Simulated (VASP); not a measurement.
# Settings for BN: energy along a vibration (SMASS = -2)

BN, atoms displaced along the mode, 2 atoms in the cell. PBE, energy along a line of displacements; PAW potentials N, B (PBE set). VASP 6.6.1.

Wanted: harmonic frequency within 1 %.

Mode: optical mode at Gamma along x.

POSCAR of the starting run:
```
BN
1.0
    0.0000000000      1.8130010000      1.8130010000
    1.8130010000      0.0000000000      1.8130010000
    1.8130010000      1.8130010000      0.0000000000
N B
1 1
Direct
    0.7596103313      0.7403896687      0.7403896687
   -0.0124525357      0.0124525357      0.0124525357

    0.0087117702   0.0000000000   0.0000000000
   -0.0112882298   0.0000000000   0.0000000000
```

The series start from k mesh: 7 × 7 × 7; Cutoff (eV): 520; Step along the mode (Å): 0.02; Electronic threshold (eV): 1e-7; Precision and projection: Accurate, reciprocal space. Each series keeps the choices made before it, and each single choice may use up half of a tolerance.

## k mesh

| k mesh | Harmonic frequency (THz) | Time (s) |
|---|---|---|
| 4 × 4 × 4 | 30.99 | 16 |
| 5 × 5 × 5 | 30.86 | 24 |
| 6 × 6 × 6 | 30.83 | 34 |
| 7 × 7 × 7 | 30.82 | 52 |
| 9 × 9 × 9 | 30.82 | 102 |
| 11 × 11 × 11 (reference) | 30.82 | 170 |

Chosen: 5 × 5 × 5, the loosest value from which every tighter one stays within half of the tolerance.

## Cutoff (eV)

| Cutoff (eV) | Harmonic frequency (THz) | Time (s) |
|---|---|---|
| 280 | 32.02 | 8.3 |
| 340 | 31.07 | 8.9 |
| 400 | 30.94 | 17 |
| 460 | 30.9 | 17 |
| 520 | 30.86 | 24 |
| 600 (reference) | 30.88 | 22 |

Chosen: 400.

## Electronic threshold (eV)

| Electronic threshold (eV) | Harmonic frequency (THz) | Time (s) |
|---|---|---|
| 0.001 | 30.91 | 15 |
| 0.0001 | 30.91 | 16 |
| 1e-5 | 30.91 | 16 |
| 1e-6 | 30.91 | 20 |
| 1e-7 | 30.91 | 18 |
| 1e-8 (reference) | 30.91 | 25 |

Chosen: 0.001.

## Precision and projection

| Precision and projection | Harmonic frequency (THz) | Time (s) |
|---|---|---|
| Accurate, reciprocal space | 30.91 | 15 |
| Normal, reciprocal space | 30.91 | 7.4 |
| Normal, Auto | 30.89 | 13 |

Chosen: Normal, reciprocal space, the fastest of those that stay within half of the tolerance.

Also changed on the way: Step along the mode (Å): 0.08.

## All choices together

| Input | Harmonic frequency (THz) | Time (s) |
|---|---|---|
| defaults on a coarse mesh (naive) | 30.93 | 5.9 |
| chosen settings | 30.91 | 7.4 |
| reference settings throughout | 30.83 | 167 |

The tolerance is met.

## The input

INCAR:
```
GGA = PE
PREC = Normal
ENCUT = 400
EDIFF = 0.001
ALGO = Normal
LREAL = False
LASPH = True
ISMEAR = 0
SIGMA = 0.03
ISYM = 0
LWAVE = False
LCHARG = False
IBRION = 0
SMASS = -2
POTIM = 1
NSW = 9
NELMIN = 4
KPAR = 2
```

KPOINTS:
```
Automatic mesh
0
Gamma
  5 5 5
  0 0 0
```

POSCAR:
```
BN
1.0
    0.0000000000      1.8130010000      1.8130010000
    1.8130010000      0.0000000000      1.8130010000
    1.8130010000      1.8130010000      0.0000000000
N B
1 1
Direct
    0.7884413253      0.7115586747      0.7115586747
   -0.0498101428      0.0498101428      0.0498101428

    0.0348470806   0.0000000000   0.0000000000
   -0.0451529194   0.0000000000   0.0000000000
```

Commands:
```
cat potpaw_PBE.64/N/POTCAR potpaw_PBE.64/B/POTCAR > POTCAR
mpirun -np 2 vasp_std > vasp.out
```

The naive input happens to agree within the tolerance here, in 5.9 s.

Limits: NELMIN = 4 forces that many electronic steps, so a loose EDIFF looks better here than it is.

The chosen input took VASP 6.6.1 7.4 s on 2 cores (Intel Xeon Platinum 8375C @ 2.90GHz (Ice Lake)), a shared host.

## An input that fails: POTIM multiplies the typed steps tenfold

It runs to its end, but against the unchanged starting input it is off by 926 % in the harmonic frequency.

Changes against the starting input:
```
- POTIM = 1
+ POTIM = 10
```
